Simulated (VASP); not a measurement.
# Li2BeF4 (R-3) in VASP: electric field gradients with r2SCAN

Aim: the electric field gradients of Li2BeF4 with r2SCAN.

Program: VASP 6.6.1. These are calculated values, not measurements. Logs are shortened: lines on timing, memory, paths and dates and some standing lists are left out, and cuts for length are marked.

## 1. The cell of the first run

Symmetry: R-3, No. 148, trigonal system. Conventional cell: a = 13.290 Å, b = 13.290 Å, c = 8.910 Å, α = 90.00°, β = 90.00°, γ = 120.00°. Within 2.5 Å of Li (site symmetry 1) lie 4 F at 1.85 to 1.89 Å. Within 2.5 Å of Li (site symmetry 1) lie 4 F at 1.85 to 1.86 Å. Be (site symmetry 1) has 4 F at 1.56 to 1.57 Å within 2.1 Å. F (site symmetry 1) has 1 Be at 1.56 Å and 2 Li at 1.85 to 1.86 Å within 2.1 Å. F (site symmetry 1) has 1 Be at 1.57 Å and 2 Li at 1.85 to 1.86 Å within 2.1 Å. F (site symmetry 1) has 1 Be at 1.56 Å and 2 Li at 1.85 to 1.86 Å within 2.1 Å. Within 2.1 Å of F (site symmetry 1) lie 1 Be at 1.57 Å and 2 Li at 1.88 to 1.89 Å.

## 2. Electric field gradients, r2SCAN

Input file POSCAR:

```
Li2BeF4
1.0
    6.6450000000      3.8364925388      2.9700000000
   -6.6450000000      3.8364925388      2.9700000000
    0.0000000000     -7.6729850775      2.9700000000
Li Be F
12 6 24
Direct
    0.5599159219      0.3873835430      0.7962893455
    0.7962893455      0.5599159219      0.3873835430
    0.3873835430      0.7962893455      0.5599159219
    0.4400840781      0.6126164570      0.2037106545
    0.2037106545      0.4400840781      0.6126164570
    0.6126164570      0.2037106545      0.4400840781
    0.8984990466      0.7243988355      0.1224763559
    0.1224763559      0.8984990466      0.7243988355
    0.7243988355      0.1224763559      0.8984990466
    0.1015009534      0.2756011645      0.8775236441
    0.8775236441      0.1015009534      0.2756011645
    0.2756011645      0.8775236441      0.1015009534
    0.2343547179      0.0536189584      0.4608288233
    0.4608288233      0.2343547179      0.0536189584
    0.0536189584      0.4608288233      0.2343547179
    0.7656452821      0.9463810416      0.5391711767
    0.5391711767      0.7656452821      0.9463810416
    0.9463810416      0.5391711767      0.7656452821
    0.2426551758      0.9307806685      0.5722631006
    0.5722631006      0.2426551758      0.9307806685
    0.9307806685      0.5722631006      0.2426551758
    0.7573448242      0.0692193315      0.4277368994
    0.4277368994      0.7573448242      0.0692193315
    0.0692193315      0.4277368994      0.7573448242
    0.3635872754      0.0358673849      0.3569334706
    0.3569334706      0.3635872754      0.0358673849
    0.0358673849      0.3569334706      0.3635872754
    0.6364127246      0.9641326151      0.6430665294
    0.6430665294      0.6364127246      0.9641326151
    0.9641326151      0.6430665294      0.6364127246
    0.0283862453      0.9757677544      0.3061703969
    0.3061703969      0.0283862453      0.9757677544
    0.9757677544      0.3061703969      0.0283862453
    0.9716137547      0.0242322456      0.6938296031
    0.6938296031      0.9716137547      0.0242322456
    0.0242322456      0.6938296031      0.9716137547
    0.3112263218      0.2668193361      0.6019658816
    0.6019658816      0.3112263218      0.2668193361
    0.2668193361      0.6019658816      0.3112263218
    0.6887736782      0.7331806639      0.3980341184
    0.3980341184      0.6887736782      0.7331806639
    0.7331806639      0.3980341184      0.6887736782
```

Input file INCAR.step1:

```
SYSTEM = Li2BeF4
ALGO = Normal
EDIFF = 1E-4
ENCUT = 520
GGA = PE
ISMEAR = -1
LASPH = .TRUE.
LCHARG = .FALSE.
LREAL = Auto
LUSENCCL = .FALSE.
LWAVE = .TRUE.
NBANDS = 135
NELM = 100
PREC = Accurate
SIGMA = 0.02
```

Input file INCAR.step2:

```
SYSTEM = Li2BeF4
ALGO = Normal
EDIFF = 1E-8
ENCUT = 520
ISIF = 2
ISMEAR = -1
ISTART = 1
LASPH = .TRUE.
LCHARG = .FALSE.
LEFG = .TRUE.
LMIXTAU = .TRUE.
LREAL = Auto
LUSENCCL = .FALSE.
LWAVE = .FALSE.
METAGGA = R2SCAN
NBANDS = 135
NELM = 100
PREC = Accurate
SIGMA = 0.02
```

Input file KPOINTS:

```
k-points
0
G
  3 3 3
  0 0 0
```

Potentials or basis: VASP PAW PBE potentials, release 64 (Li_sv, Be, F).

Launch:

```sh
$ cat potpaw_PBE.64/Li_sv/POTCAR potpaw_PBE.64/Be/POTCAR potpaw_PBE.64/F/POTCAR > POTCAR
$ cp INCAR.step1 INCAR
$ mpirun -np 1 vasp_std > vasp.out
$ cp INCAR.step2 INCAR
$ mpirun -np 1 vasp_std > vasp.out
```

OUTCAR:

```text
SYSTEM = Li2BeF4
   EDIFF = 1E-8
   ENCUT = 520
   ISIF = 2
   ISMEAR = -1
   ISTART = 1
   LASPH = .TRUE.
   LREAL = Auto
   METAGGA = R2SCAN
   NELM = 100
   PREC = Accurate

 ion  position               nearest neighbor table
   1  0.560  0.387  0.796-  29 1.85  20 1.86  37 1.88  42 1.89
   2  0.796  0.560  0.387-  30 1.85  21 1.86  38 1.88  40 1.89
   3  0.387  0.796  0.560-  28 1.85  19 1.86  39 1.88  41 1.89
   4  0.440  0.613  0.204-  26 1.85  23 1.86  40 1.88  39 1.89
   5  0.204  0.440  0.613-  27 1.85  24 1.86  41 1.88  37 1.89
   6  0.613  0.204  0.440-  25 1.85  22 1.86  42 1.88  38 1.89
[... 10 lines left out ...]
  17  0.539  0.766  0.946-  35 1.56  23 1.56  29 1.57  41 1.57
[... 23 lines left out ...]
  41  0.398  0.689  0.733-  17 1.57   5 1.88   3 1.89
  42  0.733  0.398  0.689-  18 1.57   6 1.88   1 1.89

  LATTYP: Found a trigonal (rhomboedric) cell.
 ALAT       =     8.2277335883
 COS(alpha) =    -0.3045463811

  Lattice vectors:

 A1 = (   6.6450000000,   3.8364925388,   2.9700000000)
 A2 = (  -6.6450000000,   3.8364925388,   2.9700000000)
 A3 = (   0.0000000000,  -7.6729850775,   2.9700000000)

Analysis of symmetry for initial positions (statically):
=====================================================================
 Subroutine PRICEL returns:
 Original cell was already a primitive cell.

 Routine SETGRP: Setting up the symmetry group for a
 trigonal (rhombohedral) supercell.

 Subroutine GETGRP returns: Found  6 space group operations
 (whereof  6 operations were pure point group operations)
 out of a pool of 12 trial point group operations.

The static configuration has the point symmetry S_6 .

Analysis of symmetry for dynamics (positions and initial velocities):
=====================================================================
 Subroutine PRICEL returns:
 Original cell was already a primitive cell.

 Routine SETGRP: Setting up the symmetry group for a
 trigonal (rhombohedral) supercell.

 Subroutine GETGRP returns: Found  6 space group operations
 (whereof  6 operations were pure point group operations)
 out of a pool of 12 trial point group operations.

The dynamic configuration has the point symmetry S_6 .

 Subroutine INISYM returns: Found  6 space group operations
 (whereof  6 operations are pure point group operations),
 and found     1 'primitive' translations

----------------------------------------------------------------------------------------

                                     Primitive cell

  volume of cell :     454.2940

  direct lattice vectors                    reciprocal lattice vectors
     6.645000000  3.836492539  2.970000000     0.075244545  0.043442458  0.112233446
    -6.645000000  3.836492539  2.970000000    -0.075244545  0.043442458  0.112233446
     0.000000000 -7.672985077  2.970000000     0.000000000 -0.086884916  0.112233446

  length of vectors
     8.227733588  8.227733588  8.227733588     0.141934263  0.141934263  0.141934263

  position of ions in fractional coordinates (direct lattice)
     0.559915922  0.387383543  0.796289345
     0.796289345  0.559915922  0.387383543
     0.387383543  0.796289345  0.559915922
     0.440084078  0.612616457  0.203710655
     0.203710655  0.440084078  0.612616457
     0.612616457  0.203710655  0.440084078
[... 34 lines left out ...]
     0.398034118  0.688773678  0.733180664
     0.733180664  0.398034118  0.688773678

  ion indices of the primitive-cell ions
   primitive index   ion index
                 1           1
                 2           2
                 3           3
                 4           4
                 5           5
                 6           6
[... 34 lines left out ...]
                41          41
                42          42

[... 51 lines left out ...]
   NELM   =    100;   NELMIN=  2; NELMDL=  0     # of ELM steps
   EDIFF  = 0.1E-07   stopping-criterion for ELM
   LREAL  =      T    real-space projection
   EDIFFG = 0.1E-06   stopping-criterion for IOM
   NSW    =      0    number of steps for IOM
   IBRION =     -1    ionic relax: 0-MD 1-quasi-New 2-CG
   NFREE  =      0    steps in history (QN), initial steepest desc. (CG)
   ISIF   =      2    stress and relaxation
   ISYM   =      2    0-nonsym 1-usesym 2-fastsym
   POTIM  = 0.5000    time-step for ionic-motion
   TEBEG  =    0.0;   TEEND  =   0.0 temperature during run
   PSTRESS=    0.0 pullay stress
   NELECT =     216.0000    total number of electrons
   NUPDOWN=      -1.0000    fix difference up-down
   EMIN   =  10.00;   EMAX   =-10.00  energy-range for DOS
   EFERMI =   0.00;   METHOD = LEGACY
   ISMEAR =    -1;   SIGMA  =   0.02  broadening in eV -4-tet -1-fermi 0-gaus
   EFERMI_NEDOS =   21; number of points for ismear=-14 and -15
   IALGO  =     38    algorithm
   IMIX   =      4    mixing-type and parameters
     AMIX     =   0.40;   BMIX     =  1.00
     AMIX_MAG =   1.60;   BMIX_MAG =  1.00
  volume/ion in A,a.u.               =      10.82        72.99
  Fermi-wavevector in a.u.,A,eV,Ry     =   1.277753  2.414604 22.213605  1.632654
  Thomas-Fermi vector in A             =   2.410335
   LORBIT       =      0    0 simple, 1 ext, 2 COOP (PROOUT), +10 PAW based schemes
   METAGGA = R2SCAN    functional components
   LHFCALC =     F    Hartree Fock is set to
   AEXX    =    0.0000 exact exchange contribution
   IVDW    =     0    specifies the selected vdW correction
   LEPSILON=     F    determine dielectric tensor
   LRPA    =     F    only Hartree local field effects (RPA)
 non-spin polarized calculation
  energy-cutoff  :      520.00
  volume of cell :      454.29
 maximum number of plane-waves:     12266
 NGX is ok and might be reduce to    64
   NGX = 31   NGY = 31   NGZ = 31

 number of electron     215.9999957 magnetization

 Free energy of the ion-electron system (eV)
  ---------------------------------------------------
  ext. energy  EPLUGINS =         0.00000000
  ---------------------------------------------------
  free energy    TOTEN  =      -269.55688283 eV

  energy without entropy =     -269.55688283  energy(sigma->0) =     -269.55688283

 E-fermi :  -2.9877     XC(G=0):  -8.9577

 val. band max:       -3.5112581229   @ k =   0.0000   0.0000   0.0000
 cond. band min:       5.0855289055   @ k =   0.0000   0.0000   0.0000
 fundamental gap:      8.5967870284
 Fermi energy:        -2.9876913339

 k-point     1 :       0.0000    0.0000    0.0000
  band No.  band energies     occupation
      1     -45.1743      2.00000
      2     -45.1709      2.00000
      3     -45.1709      2.00000
      4     -45.1660      2.00000
      5     -45.1660      2.00000
      6     -45.1636      2.00000
[... 727 lines left out ...]
    119       9.4093      0.00000
    120       9.6029      0.00000
 [bands above 120 left out]

------------------------ aborting loop because EDIFF is reached ----------------------------------------

  FORCE on cell =-STRESS in cart. coord.  units (eV):
  Direction    XX          YY          ZZ          XY          YZ          ZX
  --------------------------------------------------------------------------------------
  -------------------------------------------------------------------------------------
  Total       -3.0191277     -3.0191277     -3.2451151     -0.0000025     -0.0000000      0.0000000
  in kB      -10.6476807    -10.6476807    -11.4446798     -0.0000090     -0.0000000      0.0000000
  external PRESSURE =     -10.9133471 kB  Pullay stress =       0.0000000 kB

 VOLUME and BASIS-vectors are now :
 -----------------------------------------------------------------------------
  energy-cutoff  :      520.00
  volume of cell :      454.29
      direct lattice vectors                 reciprocal lattice vectors
     6.645000000  3.836492539  2.970000000     0.075244545  0.043442458  0.112233446
    -6.645000000  3.836492539  2.970000000    -0.075244545  0.043442458  0.112233446
     0.000000000 -7.672985077  2.970000000     0.000000000 -0.086884916  0.112233446

 POSITION                                       TOTAL-FORCE (eV/Angst)
 -----------------------------------------------------------------------------------
      1.14648     -2.47561      5.17846         0.038666     -0.032353     -0.010517
      1.57070      2.23068      5.17846         0.008686      0.049662     -0.010517
     -2.71718      0.24493      5.17846        -0.047352     -0.017309     -0.010517
     -1.14648      2.47561      3.73154        -0.038666      0.032353      0.010517
     -1.57070     -2.23068      3.73154        -0.008686     -0.049662      0.010517
      2.71718     -0.24493      3.73154         0.047352      0.017309      0.010517
[... 34 lines left out ...]
     -1.93196     -1.45615      5.40537        -0.001345     -0.051135      0.058846
      2.22705     -0.94505      5.40537         0.044957      0.024403      0.058846
 -----------------------------------------------------------------------------------
    total drift:                                0.000000     -0.000000      0.000000

  FREE ENERGIE OF THE ION-ELECTRON SYSTEM (eV)
  ---------------------------------------------------
  free  energy   TOTEN  =      -269.5568828327 eV

  energy  without entropy=     -269.5568828327  energy(sigma->0) =     -269.55688283

 Electric field gradients (V/A^2)
---------------------------------------------------------------------
 ion       V_xx      V_yy      V_zz      V_xy      V_xz      V_yz
---------------------------------------------------------------------
   1       0.269    -0.275     0.006     0.062    -0.038    -0.146
   2      -0.085     0.079     0.006    -0.266     0.145     0.040
   3      -0.192     0.187     0.006     0.205    -0.107     0.106
   4       0.269    -0.275     0.006     0.062    -0.038    -0.146
   5      -0.085     0.079     0.006    -0.266     0.145     0.040
   6      -0.192     0.187     0.006     0.205    -0.107     0.106
[... 34 lines left out ...]
  41     -29.048    -4.411    33.459   -23.443    15.409   -32.326
  42     -30.872    -2.587    33.459    22.390    20.291    29.508
---------------------------------------------------------------------

 Electric field gradients after diagonalization (V/A^2)
 (convention: |V_zz| > |V_xx| > |V_yy|)
----------------------------------------------------------------------
 ion       V_xx      V_yy      V_zz     asymmetry (V_yy - V_xx)/ V_zz
----------------------------------------------------------------------
   1       0.288     0.052    -0.340       0.695
   2       0.288     0.052    -0.340       0.695
   3       0.288     0.052    -0.340       0.695
   4       0.288     0.052    -0.340       0.695
   5       0.288     0.052    -0.340       0.695
   6       0.288     0.052    -0.340       0.695
[... 34 lines left out ...]
  41     -43.447   -15.795    59.242       0.467
  42     -43.447   -15.795    59.242       0.467
----------------------------------------------------------------------

           NMR quadrupolar parameters

 Cq : quadrupolar parameter    Cq=e*Q*V_zz/h
 eta: asymmetry parameters     (V_yy - V_xx)/ V_zz
 Q  : nuclear electric quadrupole moment in mb (millibarn)
----------------------------------------------------------------------
 ion       Cq(MHz)       eta       Q (mb)
----------------------------------------------------------------------
   1      -0.001       0.695       1.000
   2      -0.001       0.695       1.000
   3      -0.001       0.695       1.000
   4      -0.001       0.695       1.000
   5      -0.001       0.695       1.000
   6      -0.001       0.695       1.000
[... 34 lines left out ...]
  41       0.143       0.467       1.000
  42       0.143       0.467       1.000
----------------------------------------------------------------------
```

It took 7.3 min on 1 × NVIDIA H100 80GB with 1 thread of AMD EPYC 7R13 (Zen 3), shared host; peak memory 1.7 GiB.

Results:

```yaml
Free_energy: -269.5569 eV
Largest_force: 0.098 eV/Å
Band_gap_on_the_k_mesh: 8.60 eV
Largest_electric_field_gradient_by_atom: Li -0.3, -0.2 (each value once); Be +0.6; F +60.9, +55.4, +58.4, +59.2 (each value once) V/Å²
```

Forces in eV/Å, atoms in the order of the input:
```
Li   0.039 -0.032 -0.011
Li   0.009  0.050 -0.011
Li  -0.047 -0.017 -0.011
Li  -0.039  0.032  0.011
Li  -0.009 -0.050  0.011
Li   0.047  0.017  0.011
Li  -0.026  0.010 -0.014
Li   0.005 -0.027 -0.014
Li   0.021  0.018 -0.014
Li   0.026 -0.010  0.014
Li  -0.005  0.027  0.014
Li  -0.021 -0.018  0.014
Be   0.010 -0.018 -0.008
Be   0.010  0.018 -0.008
Be  -0.021  0.000 -0.008
Be  -0.010  0.018  0.008
Be  -0.010 -0.018  0.008
Be   0.021  0.000  0.008
F   -0.062  0.068  0.004
F   -0.028 -0.088  0.004
F    0.090  0.020  0.004
F    0.062 -0.068 -0.004
F    0.028  0.088 -0.004
F   -0.090 -0.020 -0.004
F   -0.042 -0.067  0.002
F    0.079 -0.003  0.002
F   -0.037  0.070  0.002
F    0.042  0.067 -0.002
F   -0.079  0.003 -0.002
F    0.037 -0.070 -0.002
F    0.045 -0.041  0.077
F    0.014  0.059  0.077
F   -0.058 -0.018  0.077
F   -0.045  0.041 -0.077
F   -0.014 -0.059 -0.077
F    0.058  0.018 -0.077
F    0.044 -0.027 -0.059
F    0.001  0.051 -0.059
F   -0.045 -0.024 -0.059
F   -0.044  0.027  0.059
F   -0.001 -0.051  0.059
F    0.045  0.024  0.059
```

Electric field gradients, principal values (V/Å²):
```csv
atom,least,middle,greatest (by size)
1 Li,0.052,0.288,-0.340
2 Li,0.052,0.288,-0.340
3 Li,0.052,0.288,-0.340
4 Li,0.052,0.288,-0.340
5 Li,0.052,0.288,-0.340
6 Li,0.052,0.288,-0.340
7 Li,0.049,0.146,-0.195
8 Li,0.049,0.146,-0.195
9 Li,0.049,0.146,-0.195
10 Li,0.049,0.146,-0.195
11 Li,0.049,0.146,-0.195
12 Li,0.049,0.146,-0.195
13 Be,-0.074,-0.525,0.598
14 Be,-0.074,-0.525,0.598
15 Be,-0.074,-0.525,0.598
16 Be,-0.074,-0.525,0.598
17 Be,-0.074,-0.525,0.598
18 Be,-0.074,-0.525,0.598
19 F,-16.337,-44.609,60.946
20 F,-16.337,-44.609,60.946
21 F,-16.337,-44.609,60.946
22 F,-16.337,-44.609,60.946
23 F,-16.337,-44.609,60.946
24 F,-16.337,-44.609,60.946
25 F,-12.728,-42.697,55.425
26 F,-12.728,-42.697,55.425
27 F,-12.728,-42.697,55.425
28 F,-12.728,-42.697,55.425
29 F,-12.728,-42.697,55.425
30 F,-12.728,-42.697,55.425
31 F,-16.208,-42.195,58.404
32 F,-16.208,-42.195,58.404
33 F,-16.208,-42.195,58.404
34 F,-16.208,-42.195,58.404
35 F,-16.208,-42.195,58.404
36 F,-16.208,-42.195,58.404
37 F,-15.795,-43.447,59.242
38 F,-15.795,-43.447,59.242
39 F,-15.795,-43.447,59.242
40 F,-15.795,-43.447,59.242
41 F,-15.795,-43.447,59.242
42 F,-15.795,-43.447,59.242
```

Caveat: the cutoff is under 1.25 times the usual one of these potentials, so pressure, stress and relaxed cells hold a basis-set (Pulay) error; without QUAD_EFG the Cq values of the log hold for a quadrupole moment of 1 mb, not for the nuclei; the PAW data sets were made with another functional, which shifts forces and pressure a little. A k mesh can miss the band edges.
